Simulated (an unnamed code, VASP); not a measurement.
## Cross-check of TlBr between VASP and the unnamed code

Wanted: the spread between two codes on one cell, functional and k mesh. The cell comes out of the VASP series on this material, whose earlier steps may have relaxed, scaled or displaced it; both programs get it as it stands.

Method: plane waves, with VASP 6.6.1 beside it; band structure at LDA, single point at LDA and single point at LDA, spin-orbit coupling, in the unnamed code.

### 1. The structure

The structure is cubic, space group Fm-3m (No. 225). Conventional cell: a = 6.684 Å, b = 6.684 Å, c = 6.684 Å, α = 90.00°, β = 90.00°, γ = 90.00°. Nearest to Tl lie 6 Br at 3.34 Å. Nearest to Br lie 6 Tl at 3.34 Å. Farther neighbours and most contacts between anions are not listed.

### 2. VASP: band structure, LDA

The same path points are solved in both programs, so levels can be compared one by one.

Lines of VASP's logs that name or quote its potential files are left out.

File INCAR:

```
SYSTEM = TlBr
PREC = Accurate
ENCUT = 400
EDIFF = 1E-06
NELM = 100
ISMEAR = 0
SIGMA = 0.02
LREAL = .FALSE.
ALGO = Normal
GGA = CA
NBANDS = 22
LORBIT = 11
LWAVE = .FALSE.
LCHARG = .FALSE.
KPAR = 4
ISIF = 2
```

File POSCAR:

```
TlBr
1.0
    0.0000000000      3.3420420000      3.3420420000
    3.3420420000      0.0000000000      3.3420420000
    3.3420420000      3.3420420000      0.0000000000
Tl Br
1 1
Direct
    0.0000000000      0.0000000000      0.0000000000
    0.5000000000      0.5000000000      0.5000000000
```

File KPOINTS:

```
Automatic mesh
0
Gamma
10 10 10
0 0 0
```

File KPOINTS_OPT:

```
Line mode
24
Line-mode
Reciprocal
  0.00000000   0.00000000   0.00000000 GAMMA
  0.50000000   0.00000000   0.50000000 X

  0.50000000   0.00000000   0.50000000 X
  0.50000000   0.25000000   0.75000000 W

  0.50000000   0.25000000   0.75000000 W
  0.37500000   0.37500000   0.75000000 K

  0.37500000   0.37500000   0.75000000 K
  0.00000000   0.00000000   0.00000000 GAMMA

  0.00000000   0.00000000   0.00000000 GAMMA
  0.50000000   0.50000000   0.50000000 L

  0.50000000   0.50000000   0.50000000 L
  0.62500000   0.25000000   0.62500000 U

  0.62500000   0.25000000   0.62500000 U
  0.50000000   0.25000000   0.75000000 W

  0.50000000   0.25000000   0.75000000 W
  0.50000000   0.50000000   0.50000000 L

  0.50000000   0.50000000   0.50000000 L
  0.37500000   0.37500000   0.75000000 K

  0.62500000   0.25000000   0.62500000 U
  0.50000000   0.00000000   0.50000000 X
```

Potentials, in the order of the species: Tl_d and Br (LDA family, release 64).

Launch:

```
$ mpirun -np 4 vasp_std
```

Numbers of over 12 decimals in the logs are rounded to 6 here.

Output:

```text
[banner, memory and clock lines left out]
running    4 mpi-ranks, on    1 nodes
 distrk:  each k-point on    1 cores,    4 groups
 distr:  one band on    1 cores,    1 groups

 POSCAR found type information on POSCAR TlBr
 POSCAR found :  2 types and       2 ions
 LDA part: xc-table for (Slater(with rela. corr.)+CA(PZ))
 , standard interpolation
 POSCAR, INCAR and KPOINTS ok, starting setup
 FFT: planning ... GRIDC
 FFT: planning ... GRID_SOFT
 FFT: planning ... GRID
 WAVECAR not read
 entering main loop
       N       E                     dE             d eps       ncg     rms          rms(c)
DAV:   1     0.842267102453E+02    0.84227E+02   -0.80311E+03  2188   0.621E+02
DAV:   2    -0.289017147327E+01   -0.87117E+02   -0.83712E+02  2468   0.166E+02
DAV:   3    -0.664262174217E+01   -0.37525E+01   -0.37360E+01  2560   0.285E+01
DAV:   4    -0.666989626920E+01   -0.27275E-01   -0.27272E-01  2330   0.290E+00
DAV:   5    -0.667023540972E+01   -0.33914E-03   -0.33914E-03  2580   0.319E-01    0.275E+00
DAV:   6    -0.647033373617E+01    0.19990E+00   -0.28626E-01  2212   0.208E+00    0.158E+00
DAV:   7    -0.645324424973E+01    0.17089E-01   -0.82950E-02  2416   0.936E-01    0.843E-01
DAV:   8    -0.645238384315E+01    0.86041E-03   -0.13776E-02  2326   0.544E-01    0.244E-01
DAV:   9    -0.645163160863E+01    0.75223E-03   -0.20314E-03  2290   0.183E-01    0.760E-02
DAV:  10    -0.645168491032E+01   -0.53302E-04   -0.17268E-04  2416   0.524E-02    0.931E-03
DAV:  11    -0.645168594267E+01   -0.10323E-05   -0.51985E-06  2460   0.924E-03    0.944E-03
DAV:  12    -0.645168621767E+01   -0.27500E-06   -0.81206E-07  2072   0.416E-03
   1 F= -.64516862E+01 E0= -.64516862E+01  d E =-.213134E-20
 Start KPOINTS_OPT (optional k-point list driver)
k-point batch [1-47\240]
       N       E                     dE             ncg
DAV:   1    -0.165157079897E+04   -0.20598E+05     2124
DAV:   2    -0.571794831260E+04   -0.40664E+04     2544
DAV:   3    -0.588171361046E+04   -0.16377E+03     2624
DAV:   4    -0.588289194226E+04   -0.11783E+01     2302
DAV:   5    -0.588290714488E+04   -0.15203E-01     2604
DAV:   6    -0.588290749040E+04   -0.34552E-03     2446
DAV:   7    -0.588290750038E+04   -0.99802E-05     2566
DAV:   8    -0.588290750065E+04   -0.26862E-06     1680
[...]
k-point batch [236-240\240]
       N       E                     dE             ncg
DAV:   1     0.218256536924E+05   -0.28651E+04      228
DAV:   2     0.214180763853E+05   -0.40758E+03      266
DAV:   3     0.214024135817E+05   -0.15663E+02      282
DAV:   4     0.214022928407E+05   -0.12074E+00      238
DAV:   5     0.214022912919E+05   -0.15488E-02      286
DAV:   6     0.214022912629E+05   -0.28943E-04      260
DAV:   7     0.214022912622E+05   -0.70680E-06      290
```

Parts of OUTCAR (step 2):

```text
ion  position               nearest neighbor table
   1  0.000  0.000  0.000-   2 3.34   2 3.34   2 3.34   2 3.34   2 3.34   2 3.34
   2  0.500  0.500  0.500-   1 3.34   1 3.34   1 3.34   1 3.34   1 3.34   1 3.34

  LATTYP: Found a face centered cubic cell.
 ALAT       =     6.6840840000

 Subroutine GETGRP returns: Found 48 space group operations
 (whereof 48 operations were pure point group operations)

The static configuration has the point symmetry O_h .

 Found     47 irreducible k-points:

   k-points           NKPTS =     47   k-points in BZ     NKDIM =     47   number of bands    NBANDS=     22

   dimension x,y,z NGX =    32 NGY =   32 NGZ =   32
   dimension x,y,z NGXF=    64 NGYF=   64 NGZF=   64

   ENCUT  =  400.0 eV  29.40 Ry    5.42 a.u.   7.71  7.71  7.71*2*pi/ulx,y,z

   NELECT =      20.0000    total number of electrons

 k-points in reciprocal lattice and weights: Automatic mesh
   0.00000000  0.00000000  0.00000000       0.001
   0.10000000  0.00000000  0.00000000       0.008
   0.20000000  0.00000000  0.00000000       0.008
   0.30000000  0.00000000  0.00000000       0.008
   0.40000000  0.00000000  0.00000000       0.008
   0.50000000  0.00000000  0.00000000       0.004
   0.10000000  0.10000000  0.00000000       0.006
   0.20000000  0.10000000  0.00000000       0.024
   0.30000000  0.10000000  0.00000000       0.024
[...]
-0.30000000  0.40000000  0.20000000       0.024
  -0.30000000  0.50000000  0.20000000       0.012

 average (electrostatic) potential at core
       1 -87.1002       2 -69.3822

 E-fermi :   1.2446

 k-point     1 :       0.0000    0.0000    0.0000
  band No.  band energies     occupation
    ...
      6      -8.8523      2.00000
      7      -3.1762      2.00000
      8      -0.4773      2.00000
      9      -0.4773      2.00000
     10      -0.4773      2.00000
     11       7.1463      0.00000
     12       7.1463      0.00000
     13       7.1463      0.00000
     14       9.0862      0.00000
     15       9.0862      0.00000
    ...

 k-point     2 :       0.1000    0.0000    0.0000
  band No.  band energies     occupation
    ...
      6      -8.8520      2.00000
      7      -3.2920      2.00000
      8      -0.4637      2.00000
      9      -0.4637      2.00000
     10      -0.3238      2.00000
     11       6.3750      0.00000
     12       6.8307      0.00000
     13       6.8307      0.00000
     14       8.9171      0.00000
     15       9.2773      0.00000
    ...

 k-point     3 :       0.2000    0.0000    0.0000
  band No.  band energies     occupation
    ...
      6      -8.8446      2.00000
      7      -3.5548      2.00000
      8      -0.4265      2.00000
      9      -0.4265      2.00000
     10       0.0508      2.00000
     11       5.1834      0.00000
     12       6.2117      0.00000
     13       6.2117      0.00000
     14       8.7725      0.00000
     15       9.7464      0.00000
    ...

  Total       -1.1052846     -1.1052846     -1.1052846      0.0000000      0.0000000      0.0000000
  in kB      -23.7202358    -23.7202358    -23.7202358      0.0000000      0.0000000      0.0000000
  external PRESSURE =     -23.7202358 kB  Pullay stress =       0.0000000 kB

  energy-cutoff  :      400.00
  volume of cell :       74.66
      direct lattice vectors                 reciprocal lattice vectors
     0.000000000  3.342042000  3.342042000    -0.149609131  0.149609131  0.149609131
     3.342042000  0.000000000  3.342042000     0.149609131 -0.149609131  0.149609131
     3.342042000  3.342042000  0.000000000     0.149609131  0.149609131 -0.149609131

 POSITION                                       TOTAL-FORCE (eV/Angst)
 -----------------------------------------------------------------------------------
      0.00000      0.00000      0.00000        -0.000000     -0.000000     -0.000000
      3.34204      3.34204      3.34204         0.000000      0.000000      0.000000
 -----------------------------------------------------------------------------------
    total drift:                                0.000000     -0.000000     -0.000000

  FREE ENERGIE OF THE ION-ELECTRON SYSTEM (eV)
  ---------------------------------------------------
  free  energy   TOTEN  =        -6.4516862177 eV

  energy  without entropy=       -6.4516862177  energy(sigma->0) =       -6.45168622

 total charge
# of ion       s       p       d       tot
------------------------------------------
    1        1.304   0.140   9.657  11.101
    2        1.614   3.202   0.006   4.823
--------------------------------------------------
tot          2.918   3.342   9.663  15.924

[... 3 further parts left out ...]
```

The run ends at a pressure of -2.37 GPa.

### 3. The unnamed code: band structure, LDA

The unnamed code runs on its default PAW (the set named soft_2) files.

The same cell, functional (in two slightly different forms), mesh and smearing now go to the unnamed code, which takes its cutoff from its data sets.

File input.yaml:

```yaml
crystal:
  lattice:
    - [0.0, 3.342042, 3.342042]
    - [3.342042, 0.0, 3.342042]
    - [3.342042, 3.342042, 0.0]
  atoms:
    - { symbol: Tl, position: [0.0, 0.0, 0.0] }
    - { symbol: Br, position: [0.5, 0.5, 0.5] }
hamiltonian:
  xc: lda
  pseudopotentials: { kind: paw }
kpoints:
  mp_grid: { grid: [10, 10, 10] }
  band_path:
    path:
      - [0.0, 0.0, 0.0]
      - [0.17391, 0.0, 0.17391]
      - [0.34783, 0.0, 0.34783]
      - [0.5, 0.0, 0.5]
      - [0.5, 0.08696, 0.58696]
      - [0.5, 0.18478, 0.68478]
      - [0.49457, 0.25543, 0.75]
      - [0.45109, 0.29891, 0.75]
      - [0.40761, 0.34239, 0.75]
      - [0.34239, 0.34239, 0.68478]
      - [0.21196, 0.21196, 0.42391]
      - [0.08152, 0.08152, 0.16304]
      - [0.04348, 0.04348, 0.04348]
      - [0.23913, 0.23913, 0.23913]
      - [0.41304, 0.41304, 0.41304]
      - [0.5, 0.5, 0.5]
      - [0.5163, 0.46739, 0.5163]
      - [0.55978, 0.38043, 0.55978]
      - [0.6087, 0.28261, 0.6087]
      - [0.60326, 0.25, 0.64674]
      - [0.55978, 0.25, 0.69022]
      - [0.5163, 0.25, 0.7337]
      - [0.5, 0.30435, 0.69565]
      - [0.5, 0.3913, 0.6087]
      - [0.5, 0.47826, 0.52174]
      - [0.47283, 0.47283, 0.55435]
      - [0.42391, 0.42391, 0.65217]
      - [0.38043, 0.38043, 0.73913]
      - [0.59239, 0.18478, 0.59239]
      - [0.54891, 0.09783, 0.54891]
      - [0.5, 0.0, 0.5]
    npoints: 1
scf:
  occupations: { method: gaussian, width: 0.02 }
  n_extra_bands: 7
output:
  forces: true
  stress: true
  eigenvalues: true
```

Launch:

```
$ dft run input.yaml --threads 2 --pin off --max-ram 4608MiB --backend cpu --events-out ev --progress --plain --runs-dir out
```

Output:

```text
scf.n_extra_bands = 7 over 10 filled bands (N_el = 20.0): the run solves 17 bands
Engine: dft, aarch64-unknown-linux-gnu
Pseudopotentials: kind: paw
Pseudopotential: Tl, paw, valence charge 13, recommended cutoff 420 eV (normal), Tl.paw
Pseudopotential: Br, paw, valence charge 7, recommended cutoff 420 eV (normal), Br.paw
Functional definition: SPW92
  exchange = slater_x
  correlation = pw_c
Crystal: 2 atoms, lattice volume = 74.656 Å³
Basis set: ecut = 420 eV, 1459 PW (Γ)
Bands: 17, of which v1, the nominal top of the filled ones, is band 10 counted from 1 (9 counted from 0)
Symmetry: 48 space group operations
Space group: Fm-3m (ITA 225), of the structure as read, at distance tolerance 4.2e-5 Å
k-points: 47 of 1000
Non-local potential: Tl, projectors of the file, l = 0: 2, l = 1: 2, l = 2: 2, l = 3: 1
Non-local potential: Br, projectors of the file, l = 0: 2, l = 1: 2, l = 2: 2
PAW form: soft (Blöchl's): semilocal exchange-correlation on the pseudo side does not see the compensation charge
PAW frozen core: Tl, regenerated for the run's functional, and the local potential with it (the file was generated under x = pbe(κ = 0.804, μ = 0.219515), c = pbe(β = 0.066725))
PAW frozen core: Br, regenerated for the run's functional, and the local potential with it (the file was generated under x = pbe(κ = 0.804, μ = 0.219515), c = pbe(β = 0.066725))
PAW one-centre angular grid: Tl, 590 points (default); XC on 64 Gauss nodes
PAW one-centre angular grid: Br, 110 points (default); XC on 64 Gauss nodes
Initial density: superposition of atomic densities (neutral atoms: chi_scale 0, normalization atom), corrected by the library's trained network
Initial wavefunctions: pseudopotential atomic-orbital guess
Functional: x = slater, c = lda
SCF iter   1: F=—  HF=-13841.824818 eV  |F-HF|=—  |Δ(HF+E_count)|=         —  Δρ=3.96e-3  dr2=1.05e-2  ethr=1.77e-3  ⟨swp⟩=7.1  Hψ=4407  notcnv=0  defer=1
preconditioner: auto → none  [insulator: Δε(μ)=1.905 eV  Ē_g=14.753 eV  σ=0.020 eV  W_gap=1.00  n_scr=14 (ndim 8)  ℏωp=19.2 eV  f_vac=0.061  D(μ)=0.00/eV (n_scr^D=0)  ε∞_Penn≈2.7]
SCF iter   2: F=—  HF=-13841.819508 eV  |F-HF|=—  |Δ(HF+E_count)|=   5.31e-3  Δρ=1.51e-3  dr2=1.48e-3  ethr=5.24e-5  ⟨swp⟩=2.0  Hψ=1810  notcnv=0  defer=114
SCF iter   3: F=—  HF=-13841.819135 eV  |F-HF|=—  |Δ(HF+E_count)|=   3.73e-4  Δρ=4.44e-4  dr2=1.56e-4  ethr=7.39e-6  ⟨swp⟩=2.1  Hψ=965  notcnv=0  defer=115
SCF iter   4: F=—  HF=-13841.819092 eV  |F-HF|=—  |Δ(HF+E_count)|=   4.29e-5  Δρ=1.29e-4  dr2=2.85e-5  ethr=7.78e-7  ⟨swp⟩=2.0  Hψ=1154  notcnv=0  defer=115
SCF iter   5: F=—  HF=-13841.819086 eV  |F-HF|=—  |Δ(HF+E_count)|=   5.56e-6  Δρ=4.97e-5  dr2=4.17e-6  ethr=1.43e-7  ⟨swp⟩=1.6  Hψ=781  notcnv=0  defer=115
SCF iter   6: F=—  HF=-13841.819085 eV  |F-HF|=—  |Δ(HF+E_count)|=   1.08e-6  Δρ=8.39e-6  dr2=1.08e-7  ethr=2.09e-8  ⟨swp⟩=2.1  Hψ=863  notcnv=0  defer=115
SCF iter   7: F=-13841.819085 eV  HF=-13841.819085 eV  |F-HF|=4.73e-10  |Δ(HF+E_count)|=   3.00e-8  Δρ=8.04e-7  dr2=7.64e-10  ethr=5.00e-10  ⟨swp⟩=9.1  Hψ=3574  notcnv=0
SCF 1 converged in 7 iterations: F = -13841.819085 eV  dr2 = 7.64e-10
  greatest PAW one-centre occupation: 0.967 electrons in one spin orbital (limit 2), on the Tl atom at site 0 (counted from 0), in its partial waves of l = 2
NSCF: frozen V_eff on 31 k-points
SCF converged after 7 iterations
Free energy (F): -13841.819085 eV
Harris-Foulkes:  -13841.819085 eV  (|F-HF|=4.73e-10)
Internal energy: -13841.819085 eV  (E = F + TS)
E sigma→0 (E₀):  -13841.819085 eV
Fermi energy:    4.275159 eV
--- Per-component energies (eV) ---
  E_band       = -79.431448
  E_kinetic    = 463.859779
  E_local      = -1379.639851  (includes V_loc(G=0)·N_el)
  E_nonlocal   = 393.700105
  E_hartree    = 486.523271
  E_xc         = -489.347015
  E_vxc        = -246.676382  (∫ρ·V_xc dr)
  E_paw        = -12026.725306  (= ΣΔE_a)
  E_vpaw       = -283.721780  (= ΣTr[D̂ρ^β])
  E_aug_tail   = 0.000034  (compensation charges beyond the density's cutoff)
  E_ewald      = -1290.255053
  E_core_change = 0.064950  (= ΣΔE_core)
  E_smearing   = -0.000000  (= −TS)
  E_closure    = -0.000000  (closes the sum)
  Σ components = -13841.819085   (vs F -13841.819085, Δ=0.00e0)
--- Forces (eV/Å), atoms counted from 1 ---
  atom   1  Tl    -0.00000000     0.00000000    -0.00000000
  atom   2  Br     0.00000000    -0.00000000     0.00000000
  max |Σ_I F_I| component: 1.82e-29 eV/Å
--- Stress (GPa, compression-positive) ---
       -2.347825       0.000000      -0.000000
        0.000000      -2.347825       0.000000
        0.000000       0.000000      -2.347825
  P = ⅓ Tr σ = -2.3478 GPa (-23.478 kbar)
--- Band table (eV; the first three rows and the last of 47) ---
  k-point 0: bands = [... 6 lower, -1.0196, 1.7269, 1.7269, 1.7269, 9.3407, 9.3407, 9.3407, 11.3017, ... 3 higher]
  k-point 1: bands = [... 6 lower, -1.1321, 1.7405, 1.7405, 1.8768, 8.5682, 9.0274, 9.0274, 11.1266, ... 3 higher]
  k-point 2: bands = [... 6 lower, -1.3885, 1.7778, 1.7778, 2.2442, 7.3767, 8.4111, 8.4111, 10.9792, ... 3 higher]
  k-point 46: bands = [... 6 lower, -1.1326, 0.6016, 0.8668, 2.3502, 7.2157, 8.2019, 8.2071, 11.3156, ... 3 higher]
```

The job ended after 4.3 s (2 threads of Arm Neoverse N1, shared host; peak memory 0.34 GiB; 8 s of CPU time).

In the SCF lines HF is the Harris–Foulkes energy and dr2 the Hartree energy of the density residual, in eV; the loop may stop once dr2 is under the threshold and the program's other checks hold. Hψ counts applications of the Hamiltonian.

### 4. Side by side

Known differences besides the PAW data sets themselves: the two LDA forms differ slightly; the cutoff is 420 eV in the unnamed code and 400 eV in VASP; the unnamed code makes its cores anew for this functional, VASP keeps those of its LDA data sets. Total energies have different zeros and are not compared.

Both answers:

```tsv
quantity	unnamed code	VASP	difference
pressure (GPa)	-2.35	-2.37	+0.02
gap over the path points (eV)	1.952	1.930	+0.023
```

Levels at points of the path, from each program's valence-band top (eV; 4 filled, then empty):

```tsv
k (reciprocal lattice)	unnamed code	VASP
0.000 0.000 0.000	-4.32 -1.57 -1.57 -1.57 6.04 6.04 6.04	-4.30 -1.60 -1.60 -1.60 6.02 6.02 6.02
0.174 0.000 0.174	-4.59 -1.72 -1.72 -0.94 3.85 5.66 5.66	-4.58 -1.74 -1.74 -0.96 3.83 5.64 5.64
0.348 0.000 0.348	-4.50 -2.00 -2.00 -1.81 4.07 5.66 5.66	-4.49 -2.03 -2.03 -1.83 4.05 5.64 5.64
0.500 0.000 0.500	-4.00 -2.98 -2.12 -2.12 5.05 5.66 5.79	-3.97 -3.01 -2.15 -2.15 5.03 5.62 5.78
0.500 0.087 0.587	-4.16 -2.92 -2.19 -1.77 5.01 5.18 5.19	-4.14 -2.95 -2.21 -1.79 4.99 5.16 5.17
0.500 0.185 0.685	-4.41 -2.73 -2.39 -1.03 4.04 4.92 4.92	-4.40 -2.76 -2.42 -1.05 4.02 4.90 4.90
0.495 0.255 0.750	-4.46 -2.58 -2.55 -0.81 3.73 4.88 4.88	-4.45 -2.61 -2.58 -0.83 3.71 4.86 4.86
0.451 0.299 0.750	-4.49 -2.68 -2.33 -0.94 3.81 4.89 4.90	-4.48 -2.71 -2.36 -0.95 3.79 4.87 4.88
0.408 0.342 0.750	-4.51 -2.73 -2.01 -1.21 3.94 4.91 4.96	-4.50 -2.76 -2.04 -1.22 3.92 4.89 4.94
0.342 0.342 0.685	-4.68 -2.62 -1.74 -1.04 3.50 4.71 4.86	-4.68 -2.65 -1.77 -1.05 3.48 4.69 4.84
```

Among the levels compared (up to four filled and three empty ones at each point), filled levels agree within 30 meV and empty ones within 36 meV. The unnamed code's pressure holds a Pulay correction of 0.02 GPa; VASP's holds none.

### 5. The unnamed code: single point, LDA

A single point gives forces, pressure and levels at one fixed geometry, so differences don't come from the geometry; what else differs is listed under the comparison.

The cell comes out of the VASP series on this material, whose earlier steps may have relaxed, scaled or displaced it; both programs get it as it stands.

input.yaml, the sections that differ from step 3:

```yaml
kpoints:
  mp_grid: { grid: [8, 8, 8] }
scf:
  occupations: { method: gaussian, width: 0.02 }
  n_extra_bands: 4
# crystal, hamiltonian, output: as in step 3
```

Output:

```text
[...]
Crystal: 2 atoms, lattice volume = 74.656 Å³
Basis set: ecut = 420 eV, 1459 PW (Γ)
Bands: 14, of which v1, the nominal top of the filled ones, is band 10 counted from 1 (9 counted from 0)
Symmetry: 48 space group operations
[...]
k-points: 29 of 512
[...]
P = ⅓ Tr σ = -2.3478 GPa (-23.478 kbar)
--- Band table (eV; the first three rows and the last of 29) ---
  k-point 0: bands = [... 6 lower, -1.0196, 1.7270, 1.7270, 1.7270, 9.3407, 9.3407, 9.3407, 11.3017]
  k-point 1: bands = [... 6 lower, -1.1883, 1.7481, 1.7481, 1.9540, 8.2698, 8.8835, 8.8835, 11.0661]
  k-point 2: bands = [... 6 lower, -1.5276, 1.8022, 1.8022, 2.4656, 6.8262, 8.1065, 8.1065, 11.0217]
  k-point 28: bands = [... 6 lower, -1.1659, 0.7324, 0.7324, 2.4856, 7.0251, 8.1835, 8.1835, 12.0847]
[key lines of the parts left out:]
SCF converged after 6 iterations
Free energy (F): -13841.819086 eV
Fermi energy:    4.275200 eV
```

Wall time 1.8 s (2 threads); peak memory 0.31 GiB; 3.2 s of CPU time.

The run ends at a pressure of -2.35 GPa.

(Continued in part 2 of 2.)

[Lines on the potential files, build, host, timing and source positions are cut from VASP's logs without a mark.]

[Logs are printed without paths, hosts, clocks, repeated set-up lines and the standing remarks that a program may print on its own settings, such as how far it seeks lower states.]

[Hosts, paths, dates, database ids (printed as entryN), source tags and the programs' standing remarks are cut or masked in the printed files.]
